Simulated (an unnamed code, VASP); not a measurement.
# CuSiO3 in two plane-wave programs, part 2 of 2

Aim: how closely do two programs agree when they are given the same cell, functional and k mesh?  The cell comes out of the VASP series on this material, whose earlier steps may have relaxed, scaled or displaced it; both programs get it as it stands.

VASP 6.6.1 and the unnamed code.

So far: The starting structure; VASP: band structure, PBEsol.

**3. The unnamed code: band structure, PBEsol**

Level of this step: the unnamed code beside VASP: Kohn-Sham DFT, plane waves, PBEsol (unnamed code).

The unnamed code runs on its default PAW (the set named soft_2) files.

The same cell, functional, mesh and smearing now go to the unnamed code, which takes its cutoff from its data sets.

input.yaml reads:

```yaml
crystal:
  lattice:
    - [8.9139591707, 0.0, 0.0]
    - [0.0, 2.8688644792, 0.0]
    - [0.0, 0.0, 4.6954731614]
  atoms:
    - { symbol: Si, position: [0.75, 0.5, 0.887039153] }
    - { symbol: Si, position: [0.25, 0.5, 0.112960847] }
    - { symbol: Cu, position: [0.5, 0.0, 0.5] }
    - { symbol: Cu, position: [0.0, 0.0, 0.5] }
    - { symbol: O, position: [0.5967789842, 0.5, 0.6936744412] }
    - { symbol: O, position: [0.4032210158, 0.5, 0.3063255588] }
    - { symbol: O, position: [0.9032210158, 0.5, 0.6936744412] }
    - { symbol: O, position: [0.0967789842, 0.5, 0.3063255588] }
    - { symbol: O, position: [0.25, 0.0, 0.9310257324] }
    - { symbol: O, position: [0.75, 0.0, 0.0689742676] }
hamiltonian:
  xc: pbesol
  pseudopotentials: { kind: paw }
kpoints:
  mp_grid: { grid: [3, 8, 5] }
  band_path:
    path:
      - [0.0, 0.0, 0.0]
      - [0.0, 0.18182, 0.0]
      - [0.0, 0.40909, 0.0]
      - [0.0, 0.5, 0.09091]
      - [0.0, 0.5, 0.31818]
      - [0.0, 0.5, 0.5]
      - [0.0, 0.27273, 0.5]
      - [0.0, 0.04545, 0.5]
      - [0.0, 0.0, 0.36364]
      - [0.0, 0.0, 0.13636]
      - [0.04545, 0.0, 0.0]
      - [0.27273, 0.0, 0.0]
      - [0.5, 0.0, 0.0]
      - [0.5, 0.18182, 0.0]
      - [0.5, 0.40909, 0.0]
      - [0.5, 0.5, 0.04545]
      - [0.5, 0.5, 0.27273]
      - [0.5, 0.5, 0.5]
      - [0.5, 0.31818, 0.5]
      - [0.5, 0.09091, 0.5]
      - [0.5, 0.0, 0.40909]
      - [0.5, 0.0, 0.18182]
      - [0.0, 0.0, 0.5]
      - [0.22727, 0.0, 0.5]
      - [0.45455, 0.0, 0.5]
      - [0.36364, 0.5, 0.0]
      - [0.13636, 0.5, 0.0]
      - [0.04545, 0.5, 0.5]
      - [0.27273, 0.5, 0.5]
      - [0.5, 0.5, 0.5]
    npoints: 1
scf:
  occupations: { method: gaussian, width: 0.05 }
  n_extra_bands: 11
output:
  forces: true
  stress: true
  eigenvalues: true
```

Launch:

```console
$ dft run input.yaml --threads 4 --pin off --max-ram 9216MiB --backend cpu --events-out ev --progress --plain --runs-dir out
```

Numbers of over 12 decimals in the logs are rounded to 6 here.

The log of the run:

```text
scf.n_extra_bands = 11 over 41 filled bands (N_el = 82.0): the run solves 52 bands
Engine: dft, x86_64-unknown-linux-gnu
Pseudopotentials: kind: paw
Pseudopotential: Si, paw, valence charge 4, recommended cutoff 420 eV (normal), Si.paw
Pseudopotential: Cu, paw, valence charge 19, recommended cutoff 420 eV (normal), Cu.paw
Pseudopotential: O, paw, valence charge 6, recommended cutoff 420 eV (normal), O.paw
Functional definition: PBEsol
  exchange = pbesol_x
  correlation = pbesol_c
Crystal: 10 atoms, lattice volume = 120.077 Å³
Basis set: ecut = 420 eV, 2351 PW (Γ), exchange–correlation on 120×40×64 points (8 copies of the dense FFT grid, shifted against one another)
Bands: 52, of which v1, the nominal top of the filled ones, is band 41 counted from 1 (40 counted from 0)
Symmetry: 8 space group operations
Space group: Pmma (ITA 51), of the structure as read, at distance tolerance 4.9e-5 Å
k-points: 30 of 120
Non-local potential: Si, projectors of the file, l = 0: 2, l = 1: 2, l = 2: 2
Non-local potential: Cu, projectors of the file, l = 0: 3, l = 1: 2, l = 2: 3, l = 3: 1
Non-local potential: O, projectors of the file, l = 0: 2, l = 1: 2, l = 2: 1
PAW form: soft (Blöchl's): semilocal exchange-correlation on the pseudo side does not see the compensation charge
PAW frozen core: Si, regenerated for the run's functional, and the local potential with it (the file was generated under x = pbe(κ = 0.804, μ = 0.219515), c = pbe(β = 0.066725))
PAW frozen core: Cu, regenerated for the run's functional, and the local potential with it (the file was generated under x = pbe(κ = 0.804, μ = 0.219515), c = pbe(β = 0.066725))
PAW frozen core: O, regenerated for the run's functional, and the local potential with it (the file was generated under x = pbe(κ = 0.804, μ = 0.219515), c = pbe(β = 0.066725))
PAW one-centre angular grid: Si, 110 points (default); XC on 64 Gauss nodes
PAW one-centre angular grid: Cu, 590 points (default); XC on 64 Gauss nodes
PAW one-centre angular grid: O, 110 points (default); XC on 64 Gauss nodes
Initial density: superposition of atomic densities (neutral atoms: chi_scale 0, normalization atom), corrected by the library's trained network
Initial wavefunctions: pseudopotential atomic-orbital guess
Functional: x = pbesol(κ = 0.804, μ = 0.123457), c = pbesol(β = 0.046)
SCF iter   1: F=—  HF=-17788.630957 eV  |F-HF|=—  |Δ(HF+E_count)|=         —  Δρ=1.51e-2  dr2=2.08e-1  ethr=1.77e-3  ⟨swp⟩=6.0  Hψ=6690  notcnv=0  defer=37
preconditioner: auto → LDOS  [insulator: Δε(μ)=0.078 eV  Ē_g=13.430 eV  σ=0.050 eV  W_gap=0.72  n_scr=26 (ndim 8)  ℏωp=27.5 eV  f_vac=0.135  D(μ)=2.82/eV (n_scr^D=14)  ε∞_Penn≈5.2  β→1.0]
SCF iter   2: F=—  HF=-17788.660445 eV  |F-HF|=—  |Δ(HF+E_count)|=   2.95e-2  Δρ=1.90e-2  dr2=2.53e-1  ethr=2.54e-4  ⟨swp⟩=3.0  Hψ=3232  notcnv=0  defer=120
SCF iter   3: F=—  HF=-17788.576730 eV  |F-HF|=—  |Δ(HF+E_count)|=   8.37e-2  Δρ=5.06e-3  dr2=1.82e-2  ethr=2.54e-4  ⟨swp⟩=2.1  Hψ=2503  notcnv=0  defer=120
SCF iter   4: F=—  HF=-17788.574851 eV  |F-HF|=—  |Δ(HF+E_count)|=   1.88e-3  Δρ=3.59e-3  dr2=1.06e-2  ethr=2.22e-5  ⟨swp⟩=2.3  Hψ=2197  notcnv=0  defer=120
SCF iter   5: F=—  HF=-17788.572911 eV  |F-HF|=—  |Δ(HF+E_count)|=   1.94e-3  Δρ=1.13e-3  dr2=1.12e-3  ethr=1.30e-5  ⟨swp⟩=2.0  Hψ=1734  notcnv=0  defer=120
SCF iter   6: F=—  HF=-17788.572779 eV  |F-HF|=—  |Δ(HF+E_count)|=   1.32e-4  Δρ=2.88e-4  dr2=6.24e-5  ethr=1.37e-6  ⟨swp⟩=2.0  Hψ=2230  notcnv=0  defer=120
SCF iter   7: F=—  HF=-17788.572552 eV  |F-HF|=—  |Δ(HF+E_count)|=   2.27e-4  Δρ=4.25e-5  dr2=8.88e-7  ethr=7.61e-8  ⟨swp⟩=2.0  Hψ=2402  notcnv=0  defer=120
SCF iter   8: F=—  HF=-17788.572552 eV  |F-HF|=—  |Δ(HF+E_count)|=   5.46e-7  Δρ=9.57e-6  dr2=1.06e-7  ethr=1.08e-9  ⟨swp⟩=2.1  Hψ=2148  notcnv=0  defer=120
SCF iter   9: F=-17788.572552 eV  HF=-17788.572552 eV  |F-HF|=8.66e-10  |Δ(HF+E_count)|=   4.24e-9  Δρ=2.74e-6  dr2=4.40e-9  ethr=1.22e-10  ⟨swp⟩=10.6  Hψ=6428  notcnv=0
SCF 1 converged in 9 iterations: F = -17788.572552 eV  dr2 = 4.40e-9
  greatest PAW one-centre occupation: 1.000 electrons in one spin orbital (limit 2), on the Cu atom at site 3 (counted from 0), in its partial waves of l = 0
NSCF: frozen V_eff on 30 k-points
SCF converged after 9 iterations
Free energy (F): -17788.572552 eV
Harris-Foulkes:  -17788.572552 eV  (|F-HF|=8.66e-10)
Internal energy: -17788.567612 eV  (E = F + TS)
E sigma→0 (E₀):  -17788.570082 eV
Entropy (-TS):   -0.004940 eV (-0.494 meV/atom)
Fermi energy:    6.994034 eV
--- Per-component energies (eV) ---
  E_band       = -1167.942062
  E_kinetic    = 1740.210903
  E_local      = -14612.862366  (includes V_loc(G=0)·N_el)
  E_nonlocal   = 1125.747304
  E_hartree    = 6289.618391
  E_xc         = -722.903117
  E_vxc        = -883.265643  (∫ρ·V_xc dr)
  E_paw        = -5165.776611  (= ΣΔE_a)
  E_vpaw       = -1117.021812  (= ΣTr[D̂ρ^β])
  E_aug_tail   = 0.015368  (compensation charges beyond the density's cutoff)
  E_ewald      = -6443.304738
  E_core_change = 0.687253  (= ΣΔE_core)
  E_smearing   = -0.004940  (= −TS)
  E_closure    = -0.000000  (closes the sum)
  Σ components = -17788.572552   (vs F -17788.572552, Δ=0.00e0)
--- Forces (eV/Å), atoms counted from 1 ---
  atom   1  Si     0.00000000     0.00000000    -0.06509205
  atom   2  Si    -0.00000000    -0.00000000     0.06509205
  atom   3  Cu     0.00000000    -0.00000000     0.00000000
  atom   4  Cu     0.00000000     0.00000000     0.00000000
  atom   5  O      0.02987303    -0.00000000     0.00987303
  atom   6  O     -0.02987303    -0.00000000    -0.00987303
  atom   7  O     -0.02987303     0.00000000     0.00987303
  atom   8  O      0.02987303    -0.00000000    -0.00987303
  atom   9  O     -0.00000000     0.00000000     0.04710929
  atom  10  O      0.00000000    -0.00000000    -0.04710929
  max |Σ_I F_I| component: 6.94e-18 eV/Å
--- Stress (GPa, compression-positive) ---
       -0.634438      -0.000000       0.000000
       -0.000000      -0.844678       0.000000
        0.000000       0.000000      -0.422444
  P = ⅓ Tr σ = -0.6339 GPa (-6.339 kbar)
--- Band table (eV; the first three rows and the last of 30) ---
  k-point 0: bands = [... 37 lower, 5.3529, 5.6746, 6.1240, 7.3932, 7.6122, 9.3932, 10.8073, 12.5588, ... 7 higher]
  k-point 1: bands = [... 37 lower, 5.3941, 5.6829, 6.1723, 7.3877, 7.6061, 9.8483, 11.0310, 12.5381, ... 7 higher]
  k-point 2: bands = [... 37 lower, 5.4924, 5.7043, 6.2603, 7.3789, 7.5965, 10.8991, 11.4435, 12.2360, ... 7 higher]
  k-point 29: bands = [... 37 lower, 5.5850, 5.8009, 6.0099, 6.8381, 6.8879, 12.9556, 13.4037, 13.8435, ... 7 higher]
```

The job ended after 3.5 s (4 threads of AMD EPYC 7B13 (Zen 3), shared host; peak memory 0.6 GiB; 13 s of CPU time).

**4. Side by side**

Known differences besides the PAW data sets themselves: the data sets hold 82 valence electrons in the unnamed code (default PAW (the set named soft_2) files) and 66 in VASP; the cutoff is 420 eV in the unnamed code and 520 eV in VASP; the unnamed code makes its cores anew for this functional, VASP keeps those of its PBE data sets. Total energies have different zeros and are not compared.

The two programs side by side:

```csv
quantity,unnamed code,VASP,difference
pressure (GPa),-0.63,0.03,-0.67
```

At this near-relaxed geometry the largest component of a force difference is 64 meV/Å. Levels from 3 eV below to 2 eV above the Fermi level differ by 9 meV r.m.s. and 41 meV at most; each VASP level is matched to the nearest of the unnamed code, which flatters the figure a little. The unnamed code's pressure holds a Pulay correction of 0.65 GPa; VASP's holds none.

**5. Further runs**

The difference is large enough to ask for its cause, so further runs change the set-up of one program at a time, as the table lists.

```csv
run,r.m.s. force difference (meV/Å)
as above,25
"cores kept as stored, as VASP does, whose cores stay as stored",21
The unnamed code's larger PAW set (cutoff 1050 eV),31
norm-conserving potentials (cutoff 1252 eV),51
```

Wall times of the further runs, in the table's order: the unnamed code 3.9 s, the unnamed code 19 s and the unnamed code 15 s, on 4 threads of AMD EPYC 7B13 (Zen 3), shared host.

**6. The unnamed code: electric field gradients, PBEsol**

Field gradients test the density near the nuclei, where the PAW reconstruction matters most.

The cell comes out of the VASP series on this material, whose earlier steps may have relaxed, scaled or displaced it; both programs get it as it stands.

input.yaml, the sections that differ from step 3:

```yaml
kpoints:
  mp_grid: { grid: [3, 8, 5] }
scf:
  occupations: { method: gaussian, width: 0.05 }
  n_extra_bands: 6
output:
  forces: true
  stress: true
  eigenvalues: true
  efg: {}
# crystal, hamiltonian: as in step 3
```

The log of the run:

```text
[...]
Crystal: 10 atoms, lattice volume = 120.077 Å³
Basis set: ecut = 420 eV, 2351 PW (Γ), exchange–correlation on 120×40×64 points (8 copies of the dense FFT grid, shifted against one another)
Bands: 47, of which v1, the nominal top of the filled ones, is band 41 counted from 1 (40 counted from 0)
Symmetry: 8 space group operations
[...]
k-points: 30 of 120
[...]
k-point 0: bands = [... 37 lower, 5.3528, 5.6745, 6.1240, 7.3931, 7.6121, 9.3932, 10.8073, 12.5588, ... 2 higher]
  k-point 1: bands = [... 37 lower, 5.3941, 5.6828, 6.1722, 7.3876, 7.6061, 9.8483, 11.0310, 12.5381, ... 2 higher]
  k-point 2: bands = [... 37 lower, 5.4923, 5.7042, 6.2602, 7.3788, 7.5965, 10.8992, 11.4435, 12.2360, ... 2 higher]
  k-point 29: bands = [... 37 lower, 5.5849, 5.8008, 6.0098, 6.8380, 6.8878, 12.9556, 13.4037, 13.8435, ... 2 higher]
[key lines of the parts left out:]
SCF converged after 8 iterations
Free energy (F): -17788.572552 eV
Fermi energy:    6.993936 eV
P = ⅓ Tr σ = -0.6333 GPa (-6.333 kbar)
```

Wall time 2.6 s (4 threads); peak memory 0.6 GiB.

The run ends at a pressure of -0.63 GPa, with forces up to 0.065 eV/Å.

**7. VASP: electric field gradients, PBEsol**

The same cell, functional, mesh and smearing now go to VASP, with its own data sets and cutoff.

INCAR reads:

```
SYSTEM = CuSiO3
PREC = Accurate
ENCUT = 520
EDIFF = 1E-07
NELM = 100
ISMEAR = 0
SIGMA = 0.05
LREAL = .FALSE.
ALGO = Normal
GGA = PS
NBANDS = 43
LASPH = .TRUE.
LORBIT = 11
LWAVE = .FALSE.
LCHARG = .FALSE.
KPAR = 8
LEFG = .TRUE.
```

POSCAR reads:

```
CuSiO3
1.0
    8.9139591707      0.0000000000      0.0000000000
    0.0000000000      2.8688644792      0.0000000000
    0.0000000000      0.0000000000      4.6954731614
Si Cu O
2 2 6
Direct
    0.7500000000      0.5000000000      0.8870391530
    0.2500000000      0.5000000000      0.1129608470
    0.5000000000      0.0000000000      0.5000000000
    0.0000000000      0.0000000000      0.5000000000
    0.5967789842      0.5000000000      0.6936744412
    0.4032210158      0.5000000000      0.3063255588
    0.9032210158      0.5000000000      0.6936744412
    0.0967789842      0.5000000000      0.3063255588
    0.2500000000      0.0000000000      0.9310257324
    0.7500000000      0.0000000000      0.0689742676
```

KPOINTS reads:

```
Automatic mesh
0
Gamma
3 8 5
0 0 0
```

PAW data sets: Si, Cu and O (PBE family, release 64).

Launch:

```console
$ mpirun -np 8 vasp_std
```

The log of the run:

```text
[banner, memory and clock lines left out]
running    8 mpi-ranks, on    1 nodes
[...]
[... a notice as in an earlier step ...]

 [... a notice as in an earlier step ...]

 LDA part: xc-table for (Slater+PW92), standard interpolation
 POSCAR, INCAR and KPOINTS ok, starting setup
[...]
entering main loop
       N       E                     dE             d eps       ncg     rms          rms(c)
DAV:   1     0.815835412615E+03    0.81584E+03   -0.30359E+04  2588   0.183E+03
DAV:   2     0.536636035395E+02   -0.76217E+03   -0.69406E+03  2884   0.471E+02
DAV:   3    -0.746814437475E+02   -0.12835E+03   -0.12451E+03  3186   0.214E+02
DAV:   4    -0.819770776253E+02   -0.72956E+01   -0.71903E+01  3952   0.540E+01
[...]
DAV:  15    -0.696046841765E+02   -0.14634E-05   -0.96915E-06  2920   0.176E-02    0.341E-03
DAV:  16    -0.696046846001E+02   -0.42360E-06   -0.19159E-06  3816   0.115E-02    0.195E-03
DAV:  17    -0.696046845441E+02    0.55928E-07   -0.30988E-07  2664   0.384E-03
ion   1
[...]
0.0000000     0.0000000    -0.0000000    12.1902279     0.0000000    67.5490074
     0.0000293     0.0000000    -0.0000000    12.1902246     0.0000000    67.5489893
     0.0000403     0.0000000    -0.0000000    12.1902224     0.0000000    67.5489773
     0.0000555     0.0000000    -0.0000000    12.1902187     0.0000000    67.5489567
     0.0000765     0.0000000    -0.0000000    12.1902124     0.0000000    67.5489221

ion  10
     0.0000000     0.0000000    -0.0000000     3.5799994    -0.0000000    20.0219443
     0.0000293     0.0000000    -0.0000000     3.5799994    -0.0000000    20.0219442
     0.0000403     0.0000000    -0.0000000     3.5799993    -0.0000000    20.0219440
     0.0000555     0.0000000    -0.0000000     3.5799993    -0.0000000    20.0219437
     0.0000765     0.0000000    -0.0000000     3.5799992    -0.0000000    20.0219432

     0.0000000     0.0000000    -0.0000000    12.1902279    -0.0000000    67.5490074
     0.0000293     0.0000000    -0.0000000    12.1902246    -0.0000000    67.5489893
     0.0000403     0.0000000    -0.0000000    12.1902224    -0.0000000    67.5489773
     0.0000555     0.0000000    -0.0000000    12.1902187    -0.0000000    67.5489567
     0.0000765     0.0000000    -0.0000000    12.1902124    -0.0000000    67.5489221

   1 F= -.69604685E+02 E0= -.69602171E+02  d E =-.502763E-02
```

Hardware: 8 MPI ranks of AMD EPYC 9R45 (Zen 5), shared host.

From OUTCAR (step 7):

```text
  Total        0.0399741     -0.0185039      0.0302453      0.0000000      0.0000000      0.0000000
  in kB        0.5333711     -0.2468956      0.4035597      0.0000000      0.0000000      0.0000000
  external PRESSURE =       0.2300117 kB  Pullay stress =       0.0000000 kB

 POSITION                                       TOTAL-FORCE (eV/Angst)
 -----------------------------------------------------------------------------------
      6.68547      1.43443      4.16507         0.000000      0.000000     -0.001335
      2.22849      1.43443      0.53040         0.000000      0.000000      0.001335
      4.45698      0.00000      2.34774         0.000000      0.000000      0.000000
      0.00000      0.00000      2.34774         0.000000      0.000000      0.000000
      5.31966      1.43443      3.25713        -0.002207     -0.000000      0.005772
      3.59430      1.43443      1.43834         0.002207      0.000000     -0.005772
      8.05128      1.43443      3.25713         0.002207      0.000000      0.005772
      0.86268      1.43443      1.43834        -0.002207      0.000000     -0.005772
      2.22849      0.00000      4.37161         0.000000      0.000000     -0.008470
      6.68547      0.00000      0.32387         0.000000      0.000000      0.008470
 -----------------------------------------------------------------------------------
    total drift:                                0.000000      0.000000      0.000000

  FREE ENERGIE OF THE ION-ELECTRON SYSTEM (eV)
  ---------------------------------------------------
  free  energy   TOTEN  =       -69.6046845441 eV

  energy  without entropy=      -69.5996569107  energy(sigma->0) =      -69.60217073

[... 1 part as in an earlier step ...]

[... 2 further parts left out ...]
[key lines of the parts left out:]
E-fermi :   3.8597
```

The run ends at a pressure of 0.02 GPa, with forces up to 0.0085 eV/Å.

**8. Side by side**

What differs besides the data sets and the points named for the pairs above, as far as they apply: the unnamed code adds the response of the frozen cores to the gradients, VASP leaves it out. Total energies have different zeros and are not compared.

The two programs side by side:

```csv
quantity,unnamed code,VASP,difference
pressure (GPa),-0.63,0.02,-0.66
Vzz at Si1 (V/Å²),21.7,21.8,-0.1
Vzz at Si2 (V/Å²),21.7,21.8,-0.1
Vzz at Cu3 (V/Å²),-59.6,-58.5,-1.1
Vzz at Cu4 (V/Å²),-59.6,-58.5,-1.1
Vzz at O5 (V/Å²),-88.5,-87.9,-0.6
Vzz at O6 (V/Å²),-88.5,-87.9,-0.6
Vzz at O7 (V/Å²),-88.5,-87.9,-0.6
Vzz at O8 (V/Å²),-88.5,-87.9,-0.6
Vzz at O9 (V/Å²),89.3,86.7,+2.6
Vzz at O10 (V/Å²),89.3,86.7,+2.6
```

At this near-relaxed geometry the largest component of a force difference is 64 meV/Å. The unnamed code's pressure holds a Pulay correction of 0.65 GPa; VASP's holds none.

**9. Further runs**

The difference is large enough to ask for its cause, so further runs change the set-up of one program at a time, as the table lists.

```csv
run,r.m.s. force difference (meV/Å)
as above,25
"cores kept as stored, as VASP does, whose cores stay as stored",21
The unnamed code's larger PAW set (cutoff 1050 eV),31
```

Wall times of the further runs, in the table's order: the unnamed code 2.2 s and the unnamed code 17 s, on 4 threads of AMD EPYC 7B13 (Zen 3), shared host.

**10. Outcome**

- r.m.s. force difference (band structure, PBEsol): 25 meV/Å
- difference in pressure (band structure, PBEsol): -0.67 GPa
- r.m.s. force difference (electric field gradients, PBEsol): 25 meV/Å
- difference in pressure (electric field gradients, PBEsol): -0.66 GPa

What this shows: The r.m.s. force difference is 25 meV/Å (band structure, PBEsol), beyond the 12 meV/Å picked in this series as the mark of a large difference. For band structure, PBEsol: no further run halves the r.m.s. force difference (one raises it to 51 meV/Å); only the unnamed code's side was varied. For electric field gradients, PBEsol: no further run halves the r.m.s. force difference; only the unnamed code's side was varied. 2 further runs on this material are not shown. Differences of this kind measure data sets and numerical settings, not the functional's error against experiment.

[Lines on the potential files, build, host, timing and source positions are cut from VASP's logs without a mark.]

[Logs are printed without paths, hosts, clocks, repeated set-up lines and the standing remarks that a program may print on its own settings, such as how far it seeks lower states.]

[Hosts, paths, dates, database ids (printed as entryN), source tags and the programs' standing remarks are cut or masked in the printed files.]
